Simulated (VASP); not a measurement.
# Al: convergence, stacking-fault energies

Al, Fm-3m (no. 225), 12 atoms in the cell. PBE, tilted supercell; PAW potentials Al (PBE set). VASP 6.6.1.

Wanted: fault energies within 12 mJ/m².

Slip plane: (111); Slip vector: 1/6<112>.

The series start from k-point spacing (1/Å): 0.25; Cutoff (eV): 300; Smearing width (eV): 0.15; Layers: 6. Each series keeps the choices made before it, and each single choice may use up half of a tolerance. Times cover all steps of a run.

## k-point spacing (1/Å)

| k-point spacing (1/Å) | Fault energies, largest deviation (mJ/m²) | Time (s) |
|---|---|---|
| 0.5 | 854 | 51 |
| 0.35 | 42 | 63 |
| 0.25 | 112 | 65 |
| 0.16 (reference) | 0 | 134 |

Chosen: 0.16; the next looser run is off by more than half of the tolerance, so convergence isn't shown beyond this value.

## Cutoff (eV)

| Cutoff (eV) | Fault energies, largest deviation (mJ/m²) | Time (s) |
|---|---|---|
| 180 | 3 | 56 |
| 240 | 1 | 84 |
| 300 | 1 | 134 |
| 390 (reference) | 0 | 249 |

Chosen: 180, the loosest value from which every tighter one stays within half of the tolerance.

## Smearing width (eV)

| Smearing width (eV) | Fault energies, largest deviation (mJ/m²) | Time (s) |
|---|---|---|
| 0.4 | 6 | 84 |
| 0.15 | 2 | 56 |
| 0.05 (reference) | 0 | 57 |

Chosen: 0.4.

## Layers

| Layers | Fault energies, largest deviation (mJ/m²) | Time (s) |
|---|---|---|
| 4 | 18 | 81 |
| 6 | 9 | 84 |
| 9 | 21 | 134 |
| 12 (reference) | 0 | 304 |

Chosen: 12; the next looser run is off by more than half of the tolerance, so convergence isn't shown beyond this value.

## All choices together

| Input | Fault energies, largest deviation (mJ/m²) | Time (s) |
|---|---|---|
| unrelaxed, coarse mesh (naive) | 874 | 12 |
| chosen settings | 3 | 458 |
| reference settings throughout | 0 | 1067 |

The chosen settings stay within the tolerance of the reference run, but the reference itself isn't shown to be converged in: k-point spacing (1/Å), Layers.

Values of the reference run: Fault energies: 0, 75.62, 176.7, 188.4, 146.7 mJ/m².

The joint check then changed Smearing width (eV) from 0.4 to 0.15, and the input below holds these values.

## The input

INCAR.step1:
```
SYSTEM = Al
ALGO     = Normal         ! electronic algorithm
EDIFF    = 1E-7           ! SCF threshold, eV
EDIFFG   = -0.005         ! ionic threshold
ENCUT    = 360            ! plane-wave cutoff, eV
IBRION   = 2              ! ionic algorithm
ISIF     = 3              ! what is computed and relaxed
ISMEAR   = 1              ! smearing method
KPAR     = 4            
LASPH    = .True.         ! aspherical terms in the spheres
LCHARG   = .False.        ! write CHGCAR
LREAL    = .False.        ! projectors in reciprocal space
LWAVE    = .False.        ! write WAVECAR
NELM     = 100            ! most SCF steps
NSW      = 30             ! ionic steps
PREC     = Accurate       ! precision mode
SIGMA    = 0.15           ! smearing width, eV
```

INCAR.step2, as INCAR.step1 but for:
```
- EDIFF = 1E-7
- EDIFFG = -0.005
- ENCUT = 360
- IBRION = 2
- ISIF = 3
- NSW = 30
+ EDIFF = 1E-6
+ ENCUT = 180
+ NCORE = 2
```

INCAR.step3, as INCAR.step2 but for:
```
+ EDIFFG = -0.02
+ IBRION = 2
+ NSW = 20
```

KPOINTS.step1:
```
k-points
0
Gamma
  14 14 14
```

KPOINTS.step2:
```
Automatic mesh
0
Gamma
  16 16 2
  0 0 0
```

POSCAR.step1:
```
Al
1.0
    0.0000000000      2.0248050000      2.0248050000
    2.0248050000      0.0000000000      2.0248050000
    2.0248050000      2.0248050000      0.0000000000
Al
1
Direct
    0.0000000000      0.0000000000      0.0000000000
```

POSCAR.step2:
```
Al
1.0
    2.0176216977     -2.0176216977      0.0000000000
    0.0000000000      2.0176216977     -2.0176216977
   16.1409735815     16.1409735815     16.1409735815
Al
12
Direct
    0.6666666670      0.3333333330      0.0416666670
    0.0000000000      0.0000000000      0.1250000000
    0.3333333330      0.6666666670      0.2083333330
    0.6666666670      0.3333333330      0.2916666670
    0.0000000000      0.0000000000      0.3750000000
    0.3333333330      0.6666666670      0.4583333330
    0.6666666670      0.3333333330      0.5416666670
    0.0000000000      0.0000000000      0.6250000000
    0.3333333330      0.6666666670      0.7083333330
    0.6666666670      0.3333333330      0.7916666670
    0.0000000000      0.0000000000      0.8750000000
    0.3333333330      0.6666666670      0.9583333330
```

POSCAR.step3:
```
Al
1.0
    2.0176216977     -2.0176216977      0.0000000000
    0.0000000000      2.0176216977     -2.0176216977
   15.8047032985     16.3091087230     16.3091087230
Al
12
Selective dynamics
Direct
    0.6736111110      0.3368055560      0.0416666670  F F T
    0.0208333330      0.0104166670      0.1250000000  F F T
    0.3680555560      0.6840277780      0.2083333330  F F T
    0.7152777780      0.3576388890      0.2916666670  F F T
    0.0625000000      0.0312500000      0.3750000000  F F T
    0.4097222220      0.7048611110      0.4583333330  F F T
    0.7569444440      0.3784722220      0.5416666670  F F T
    0.1041666670      0.0520833330      0.6250000000  F F T
    0.4513888890      0.7256944440      0.7083333330  F F T
    0.7986111110      0.3993055560      0.7916666670  F F T
    0.1458333330      0.0729166670      0.8750000000  F F T
    0.4930555560      0.7465277780      0.9583333330  F F T
```

POSCAR.step4:
```
Al
1.0
    2.0176216977     -2.0176216977      0.0000000000
    0.0000000000      2.0176216977     -2.0176216977
   15.4684330156     16.4772438644     16.4772438644
Al
12
Selective dynamics
Direct
    0.6805555560      0.3402777780      0.0416666670  F F T
    0.0416666670      0.0208333330      0.1250000000  F F T
    0.4027777780      0.7013888890      0.2083333330  F F T
    0.7638888890      0.3819444440      0.2916666670  F F T
    0.1250000000      0.0625000000      0.3750000000  F F T
    0.4861111110      0.7430555560      0.4583333330  F F T
    0.8472222220      0.4236111110      0.5416666670  F F T
    0.2083333330      0.1041666670      0.6250000000  F F T
    0.5694444440      0.7847222220      0.7083333330  F F T
    0.9305555560      0.4652777780      0.7916666670  F F T
    0.2916666670      0.1458333330      0.8750000000  F F T
    0.6527777780      0.8263888890      0.9583333330  F F T
```

POSCAR.step5:
```
Al
1.0
    2.0176216977     -2.0176216977      0.0000000000
    0.0000000000      2.0176216977     -2.0176216977
   15.1321627327     16.6453790059     16.6453790059
Al
12
Selective dynamics
Direct
    0.6875000000      0.3437500000      0.0416666670  F F T
    0.0625000000      0.0312500000      0.1250000000  F F T
    0.4375000000      0.7187500000      0.2083333330  F F T
    0.8125000000      0.4062500000      0.2916666670  F F T
    0.1875000000      0.0937500000      0.3750000000  F F T
    0.5625000000      0.7812500000      0.4583333330  F F T
    0.9375000000      0.4687500000      0.5416666670  F F T
    0.3125000000      0.1562500000      0.6250000000  F F T
    0.6875000000      0.8437500000      0.7083333330  F F T
    0.0625000000      0.5312500000      0.7916666670  F F T
    0.4375000000      0.2187500000      0.8750000000  F F T
    0.8125000000      0.9062500000      0.9583333330  F F T
```

POSCAR.step6:
```
Al
1.0
    2.0176216977     -2.0176216977      0.0000000000
    0.0000000000      2.0176216977     -2.0176216977
   14.7958924497     16.8135141474     16.8135141474
Al
12
Selective dynamics
Direct
    0.6944444440      0.3472222220      0.0416666670  F F T
    0.0833333330      0.0416666670      0.1250000000  F F T
    0.4722222220      0.7361111110      0.2083333330  F F T
    0.8611111110      0.4305555560      0.2916666670  F F T
    0.2500000000      0.1250000000      0.3750000000  F F T
    0.6388888890      0.8194444440      0.4583333330  F F T
    0.0277777780      0.5138888890      0.5416666670  F F T
    0.4166666670      0.2083333330      0.6250000000  F F T
    0.8055555560      0.9027777780      0.7083333330  F F T
    0.1944444440      0.5972222220      0.7916666670  F F T
    0.5833333330      0.2916666670      0.8750000000  F F T
    0.9722222220      0.9861111110      0.9583333330  F F T
```

Commands (each step's output is kept before the next begins):
```
cat potpaw_PBE.64/Al/POTCAR > POTCAR
cp INCAR.step1 INCAR
cp KPOINTS.step1 KPOINTS
cp POSCAR.step1 POSCAR
mpirun -np 8 vasp_std > vasp.out
rm WAVECAR CHG
cp INCAR.step2 INCAR
cp KPOINTS.step2 KPOINTS
cp POSCAR.step2 POSCAR
mpirun -np 8 vasp_std > vasp.out
rm WAVECAR CHG
cp INCAR.step3 INCAR
cp POSCAR.step3 POSCAR
mpirun -np 8 vasp_std > vasp.out
rm WAVECAR CHG
cp POSCAR.step4 POSCAR
mpirun -np 8 vasp_std > vasp.out
rm WAVECAR CHG
cp POSCAR.step5 POSCAR
mpirun -np 8 vasp_std > vasp.out
rm WAVECAR CHG
cp POSCAR.step6 POSCAR
mpirun -np 8 vasp_std > vasp.out
```

The chosen input took VASP 6.6.1 458 s on 8 cores (Intel Xeon Platinum 8375C @ 2.90GHz (Ice Lake)), a shared host.

## An input that fails: tetrahedra on too few k points

VASP's message: IBZKPT: tetrahedron method fails for NKPT<4. NKPT = 1.

Changes against the starting input:
```
(step 2)
- ISMEAR = 1
+ ISMEAR = -5
(KPOINTS.step2)
-  11 11 2
+  1 1 1
```
